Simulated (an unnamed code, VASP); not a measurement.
# MnS (Browneite): VASP beside the unnamed code

One calculation is typed for both programs; each brings its own data sets and cutoff. How far apart do they land? The cell is taken from a series of VASP runs on this material, whose earlier steps may have relaxed, scaled or displaced it; both programs get it as it stands.

Calculated with the unnamed code; plane waves, with VASP 6.6.1 beside it; relaxation of cell and atoms at PBE.

## (1) The starting structure

Symmetry: R3m, No. 160, trigonal system. The conventional cell has a = 3.952 Å, b = 3.952 Å, c = 9.254 Å, α = 90.00°, β = 90.00°, γ = 120.00°. Nearest to Mn lie 4 S at 2.31 to 2.41 Å. Nearest to S lie 4 Mn at 2.31 to 2.41 Å. Farther neighbours and most contacts between anions are not listed.

Structure file:

```cif
data_structure
_symmetry_space_group_name_H-M 'P 1'
_symmetry_Int_Tables_number 1
_cell_length_a 3.9518
_cell_length_b 3.9518
_cell_length_c 7.6737
_cell_angle_alpha 59.004
_cell_angle_beta 59.004
_cell_angle_gamma 60.000
_cell_volume 83.44
loop_
_atom_site_label
_atom_site_type_symbol
_atom_site_fract_x
_atom_site_fract_y
_atom_site_fract_z
_atom_site_occupancy
Mn1 Mn 0.99993 0.99993 0.00010 1
Mn2 Mn 0.99993 0.99993 0.50010 1
S3 S 0.75007 0.75007 0.37490 1
S4 S 0.75007 0.75007 0.87490 1
```

## (2) VASP: relaxation of cell and atoms, PBE

The relaxed volume is the usual yardstick between codes: its relative difference is about their pressure difference at one cell divided by the bulk modulus.

Lines of VASP's logs that name or quote its potential files are left out.

The input, INCAR:

```
SYSTEM = MnS
PREC = Accurate
ENCUT = 450
EDIFF = 1E-06
NELM = 100
ISMEAR = 0
SIGMA = 0.03
LREAL = .FALSE.
ALGO = Normal
GGA = PE
NBANDS = 27
ISPIN = 2
MAGMOM = 4 -4 0 0
LMAXMIX = 4
LORBIT = 11
LWAVE = .FALSE.
LCHARG = .FALSE.
KPAR = 4
IBRION = 2
NSW = 50
ISIF = 3
EDIFFG = -0.004
```

The input, POSCAR:

```
MnS
1.0
    0.0000000000      2.7943229807      2.7943229807
    2.7943229807      0.0000000000      2.7943229807
    5.4248619972      5.4248619972      0.1637839644
Mn S
2 2
Direct
    0.9999335089      0.9999335089      0.0000997366
    0.9999335089      0.9999335089      0.5000997366
    0.7500664911      0.7500664911      0.3749002634
    0.7500664911      0.7500664911      0.8749002634
```

The input, KPOINTS:

```
Automatic mesh
0
Gamma
6 6 6
0 0 0
```

The projector-augmented-wave data sets are Mn_pv and S (PBE family, release 64).

Run with:

```
> mpirun -np 4 vasp_std
```

Numbers of over 12 decimals in the logs are rounded to 6 here.

The program printed:

```text
[banner, memory and clock lines left out]
running    4 mpi-ranks, on    1 nodes
 distrk:  each k-point on    1 cores,    4 groups
 distr:  one band on    1 cores,    1 groups

 POSCAR found type information on POSCAR MnS
 POSCAR found :  2 types and       4 ions
 LDA part: xc-table for (Slater+PW92), standard interpolation
 POSCAR, INCAR and KPOINTS ok, starting setup
 FFT: planning ... GRIDC
 FFT: planning ... GRID_SOFT
 FFT: planning ... GRID
 WAVECAR not read
 entering main loop
       N       E                     dE             d eps       ncg     rms          rms(c)
DAV:   1     0.341210600794E+03    0.34121E+03   -0.19676E+04  3864   0.131E+03
DAV:   2    -0.367482000840E+01   -0.34489E+03   -0.33325E+03  3512   0.379E+02
DAV:   3    -0.303806679885E+02   -0.26706E+02   -0.26358E+02  4045   0.109E+02
DAV:   4    -0.311244387950E+02   -0.74377E+00   -0.74167E+00  3996   0.184E+01
DAV:   5    -0.311383689047E+02   -0.13930E-01   -0.13926E-01  4102   0.287E+00    0.154E+01
DAV:   6    -0.289595075808E+02    0.21789E+01   -0.23088E+01  3941   0.458E+01    0.153E+01
DAV:   7    -0.286729302090E+02    0.28658E+00   -0.39633E+00  3687   0.222E+01    0.890E+00
DAV:   8    -0.286933477110E+02   -0.20418E-01   -0.32824E-01  4281   0.352E+00    0.473E+00
DAV:   9    -0.286783549585E+02    0.14993E-01   -0.80193E-02  3790   0.266E+00    0.685E-01
DAV:  10    -0.286835053121E+02   -0.51504E-02   -0.24570E-02  3730   0.135E+00    0.261E-01
DAV:  11    -0.286842937311E+02   -0.78842E-03   -0.20112E-03  3738   0.258E-01    0.146E-01
DAV:  12    -0.286844459441E+02   -0.15221E-03   -0.49377E-04  3862   0.120E-01    0.118E-01
DAV:  13    -0.286844774802E+02   -0.31536E-04   -0.52174E-05  3738   0.590E-02    0.790E-02
DAV:  14    -0.286845195159E+02   -0.42036E-04   -0.64044E-05  3585   0.585E-02    0.179E-02
DAV:  15    -0.286845273037E+02   -0.77878E-05   -0.89207E-06  3770   0.259E-02    0.677E-03
DAV:  16    -0.286845275149E+02   -0.21121E-06   -0.64970E-07  2251   0.592E-03
   1 F= -.28684528E+02 E0= -.28684528E+02  d E =-.286845E+02  mag=    -0.0000
[...]
2 F= -.28684598E+02 E0= -.28684598E+02  d E =-.702584E-04  mag=     0.0000
[...]
3 F= -.28684595E+02 E0= -.28684595E+02  d E =-.672631E-04  mag=     0.0000
[...]
4 F= -.28684598E+02 E0= -.28684598E+02  d E =-.709833E-04  mag=    -0.0000
[...]
5 F= -.28684598E+02 E0= -.28684598E+02  d E =-.703436E-04  mag=     0.0000
[...]
6 F= -.28684598E+02 E0= -.28684598E+02  d E =-.704953E-04  mag=     0.0000
 curvature:  -0.06 expect dE=-0.429E-06 dE for cont linesearch -0.167E-07
 ZBRENT: accuracy reached
 trial: gam= 0.11571 g(F)=  0.732E-05 g(S)=  0.204E-06 ort =-0.580E-05 (trialstep = 0.103E+01)
 search vector abs. value=  0.772E-05
 bond charge predicted
       N       E                     dE             d eps       ncg     rms          rms(c)
DAV:   1    -0.286845747174E+02    0.23285E-04   -0.12152E-03  4690   0.893E-01    0.366E-02
DAV:   2    -0.286846025008E+02   -0.27783E-04   -0.32722E-04  3558   0.154E-01    0.179E-02
DAV:   3    -0.286846035709E+02   -0.10701E-05   -0.12715E-05  4208   0.348E-02    0.819E-03
DAV:   4    -0.286846030807E+02    0.49013E-06   -0.94666E-07  1926   0.889E-03
   7 F= -.28684603E+02 E0= -.28684603E+02  d E =-.507056E-05  mag=     0.0000
 trial-energy change:   -0.000005  1 .order   -0.000006   -0.000007   -0.000004
 step:   2.3615(harm=  2.3615)  dis= 0.00040  next Energy=   -28.684606 (dE=-0.809E-05)
 reached required accuracy - stopping structural energy minimisation
```

OUTCAR, selected parts (step 2):

```text
ion  position               nearest neighbor table
   1  1.000  1.000  0.000-   3 2.31   4 2.41   4 2.41   4 2.41
   2  1.000  1.000  0.500-   4 2.31   3 2.41   3 2.41   3 2.41
   3  0.750  0.750  0.375-   1 2.31   2 2.41   2 2.41   2 2.41
   4  0.750  0.750  0.875-   2 2.31   1 2.41   1 2.41   1 2.41

  LATTYP: Found a trigonal (rhomboedric) cell.
 ALAT       =     6.5778871017
 COS(alpha) =     0.8195402405

 Subroutine GETGRP returns: Found  6 space group operations
 (whereof  6 operations were pure point group operations)

The static configuration has the point symmetry C_3v.

 Found     32 irreducible k-points:

   k-points           NKPTS =     32   k-points in BZ     NKDIM =     32   number of bands    NBANDS=     27

   dimension x,y,z NGX =    28 NGY =   28 NGZ =   54
   dimension x,y,z NGXF=    56 NGYF=   56 NGZF=  108

   ENCUT  =  450.0 eV  33.07 Ry    5.75 a.u.   6.84  6.84 13.27*2*pi/ulx,y,z

   NELECT =      38.0000    total number of electrons

 k-points in reciprocal lattice and weights: Automatic mesh
   0.00000000  0.00000000  0.00000000       0.005
   0.16666667  0.00000000 -0.00000000       0.028
   0.33333333  0.00000000 -0.00000000       0.028
   0.50000000  0.00000000  0.00000000       0.014
   0.16666667  0.16666667  0.00000000       0.028
   0.33333333  0.16666667  0.00000000       0.056
   0.50000000  0.16666667  0.00000000       0.056
  -0.33333333  0.16666667  0.00000000       0.056
  -0.16666667  0.16666667  0.00000000       0.028
[...]
0.00000000  0.00000000  0.50000000       0.005
   0.50000000  0.00000000  0.50000000       0.014

 average (electrostatic) potential at core
       1 -70.1987       2 -70.1987       3 -87.0277       4 -87.0277

 E-fermi :   4.6899

 spin component 1
 k-point     1 :       0.0000    0.0000    0.0000
  band No.  band energies     occupation
    ...
     15       2.2974      1.00000
     16       2.2974      1.00000
     17       3.7028      1.00000
     18       4.4962      1.00000
     19       4.4962      1.00000
     20       5.9153      0.00000
     21       5.9153      0.00000
     22       6.4691      0.00000
     23       7.3598      0.00000
     24       7.5791      0.00000
    ...

 k-point     2 :       0.1667    0.0000   -0.0000
  band No.  band energies     occupation
    ...
     15       2.2171      1.00000
     16       2.2780      1.00000
     17       3.4265      1.00000
     18       3.9352      1.00000
     19       4.2443      1.00000
     20       5.8022      0.00000
     21       5.8769      0.00000
     22       6.7576      0.00000
     23       7.2140      0.00000
     24       7.3946      0.00000
    ...

 k-point     3 :       0.3333    0.0000   -0.0000
  band No.  band energies     occupation
    ...
     15       2.1030      1.00000
     16       2.2365      1.00000
     17       2.8545      1.00000
     18       3.5011      1.00000
     19       3.7840      1.00000
     20       5.5492      0.00000
     21       5.8896      0.00000
     22       6.2364      0.00000
     23       6.7303      0.00000
     24       6.9617      0.00000
    ...

 k-point     4 :       0.5000    0.0000    0.0000
  band No.  band energies     occupation
    ...
     15       2.2130      1.00000
     16       2.2785      1.00000
     17       2.4534      1.00000
     18       3.4353      1.00000
     19       3.5625      1.00000
     20       5.5328      0.00000
     21       5.8333      0.00000
     22       5.9883      0.00000
     23       6.4595      0.00000
     24       6.6626      0.00000
    ...

 k-point     5 :       0.1667    0.1667    0.0000
  band No.  band energies     occupation
    ...
     15       2.1806      1.00000
     16       2.2557      1.00000
     17       3.4989      1.00000
     18       3.9520      1.00000
     19       4.2005      1.00000
     20       5.7041      0.00000
     21       6.0181      0.00000
     22       6.8515      0.00000
     23       7.0708      0.00000
     24       7.2220      0.00000
    ...

 k-point     6 :       0.3333    0.1667    0.0000
  band No.  band energies     occupation
    ...
     15       2.0758      1.00000
     16       2.2473      1.00000
     17       3.1468      1.00000
     18       3.5276      1.00000
     19       3.8483      1.00000
     20       5.5854      0.00000
     21       5.8376      0.00000
     22       6.4279      0.00000
     23       6.6864      0.00000
     24       7.0210      0.00000
    ...

  Total       -0.0008876     -0.0008876     -0.0008876     -0.0084216      0.0084216      0.0084216
  in kB       -0.0170823     -0.0170823     -0.0170823     -0.1620841      0.1620841      0.1620841
  external PRESSURE =      -0.0170823 kB  Pullay stress =       0.0000000 kB

  energy-cutoff  :      450.00
  volume of cell :       83.25
      direct lattice vectors                 reciprocal lattice vectors
    -0.000000000  2.792806892  2.792806892    -0.181817353  0.176245355  0.181817353
     2.792806892 -0.000000000  2.792806892     0.176245355 -0.181817353  0.181817353
     5.419526284  5.419526284  0.166087500     0.093694676  0.093694676 -0.093694676

 POSITION                                       TOTAL-FORCE (eV/Angst)
 -----------------------------------------------------------------------------------
      2.79303      2.79303      5.58539        -0.001308     -0.001308      0.001308
      5.50279      5.50279      5.66844        -0.001308     -0.001308      0.001308
      4.12671      4.12671      4.25171         0.001308      0.001308     -0.001308
      6.83647      6.83647      4.33476         0.001308      0.001308     -0.001308
 -----------------------------------------------------------------------------------
    total drift:                                0.000462      0.000462     -0.000429

  FREE ENERGIE OF THE ION-ELECTRON SYSTEM (eV)
  ---------------------------------------------------
  free  energy   TOTEN  =       -28.6846030807 eV

  energy  without entropy=      -28.6846030807  energy(sigma->0) =      -28.68460308

 reached required accuracy - stopping structural energy minimisation

 total charge
# of ion       s       p       d       tot
------------------------------------------
    1        0.267   6.221   4.960  11.448
    2        0.267   6.221   4.960  11.448
    3        1.315   2.448   0.000   3.762
    4        1.315   2.448   0.000   3.762
--------------------------------------------------
tot          3.163  17.338   9.920  30.421

 magnetization (x)
# of ion       s       p       d       tot
------------------------------------------
    1        0.030   0.050   3.980   4.060
    2       -0.030  -0.050  -3.980  -4.060
    3       -0.005  -0.024   0.000  -0.030
    4        0.005   0.024   0.000   0.030
--------------------------------------------------
tot          0.000   0.000   0.000   0.000

[... 1 further part left out ...]
```

CONTCAR:

```
MnS
   1.00000000000000
    -0.0000000000000635    2.7928068919647164    2.7928068919648434
     2.7928068919647164   -0.0000000000000635    2.7928068919648434
     5.4195262840082776    5.4195262840082776    0.1660875001209308
  Mn              S
     2     2
Direct
     0.9999584298808131    0.9999584298808131    0.0000623551287793
     0.9999584298808131    0.9999584298808131    0.5000623551287793
     0.7500415701191869    0.7500415701191869    0.3749376448712206
     0.7500415701191869    0.7500415701191869    0.8749376448712207
```

[end of part 1 of 2]

[Lines on the potential files, build, host, timing and source positions are cut from VASP's logs without a mark.]

[Logs are printed without paths, hosts, clocks, repeated set-up lines and the standing remarks that a program may print on its own settings, such as how far it seeks lower states.]

[Hosts, paths, dates, database ids (printed as entryN), source tags and the programs' standing remarks are cut or masked in the printed files.]
